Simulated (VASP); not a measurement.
## W (Tungsten): energy above the lowest point against volume scale, fitted and tested on a withheld row

System: W (Tungsten), 1 W in the cell, space group Im-3m. From the study “A VASP study of W (Tungsten) (PBE): structure first, properties next”.

Method: PBE; plane waves and PAW (W) (VASP 6.6.1). Settings shared by all rows: PAW datasets (W), PAW release PBE 64, 9×9×9 k-mesh, ENCUT 400 eV, ISMEAR 1, SIGMA 0.2 eV. The k-sampling is coarse for a metal, so the Fermi level, pressures and the shape of the cell carry errors. All values are for a static lattice at zero temperature.

The table, with one value held back:

```csv
volume scale,energy above the lowest point (meV/atom)
0.94,?
0.96,27.05
0.98,6.49
1,0.00
1.02,5.97
1.04,23.03
1.06,50.04
```

Q: Fit the rows given and predict the energy above the lowest point at volume scale = 0.94.

**Law.** Energy against volume follows the Birch–Murnaghan form, which is a polynomial in the Eulerian strain: third order, a cubic in t = (V/1)^(−2/3) − 1. In symbols, E = c0 + c1 t + c2 t² + c3 t³, with energy above the lowest point in meV/atom.

**Fit.** Least squares on 6 rows gives c0 = -0.01066, c1 = 2.343, c2 = 35073 and c3 = 14126.1.

```csv
volume scale,t,computed,fit,computed − fit
0.96,0.027588,27.05,27.045,0.005
0.98,0.01356,6.49,6.505,-0.015
1,0,0.00,-0.011,0.011
1.02,-0.013115,5.97,5.959,0.011
1.04,-0.025808,23.03,23.047,-0.017
1.06,-0.038101,50.04,50.034,0.006
```

The slope vanishes at t = -3.34e-5, so the minimum lies at V = 1 × (1 + t)^(−3/2) = 1.

**Prediction.** At volume scale = 0.94, t = 0.042113, so the law predicts 63.345 meV/atom. The computed value is 63.31 meV/atom, 0.035 below the prediction. The row lies beyond the fitted rows, so this is an extrapolation. The miss is 3 times the rms residual of the fit, 0.012.

Measured cost of this study's runs, whether or not they are used above (VASP, SCF, PBE, W, 1 atom, k-mesh 9×9×9, cutoff 400 eV): 4 runs, 2.4 to 2.6 s each, on 2 MPI ranks of AMD EPYC 7R43 (Zen 3), shared host.

[Lines on the potential files, build, host, timing and source positions are cut from VASP's logs without a mark.]

[Logs are printed without paths, hosts, clocks, repeated set-up lines and the standing remarks that a program may print on its own settings, such as how far it seeks lower states.]

[Hosts, paths, dates, database ids (printed as entryN), source tags and the programs' standing remarks are cut or masked in the printed files.]

[A measured line is paired with the nearest computed mode of its activity, which favours agreement.]

[In band tables of VASP the shares of atoms and orbitals are scaled to a sum of 1 inside the atoms' spheres.]
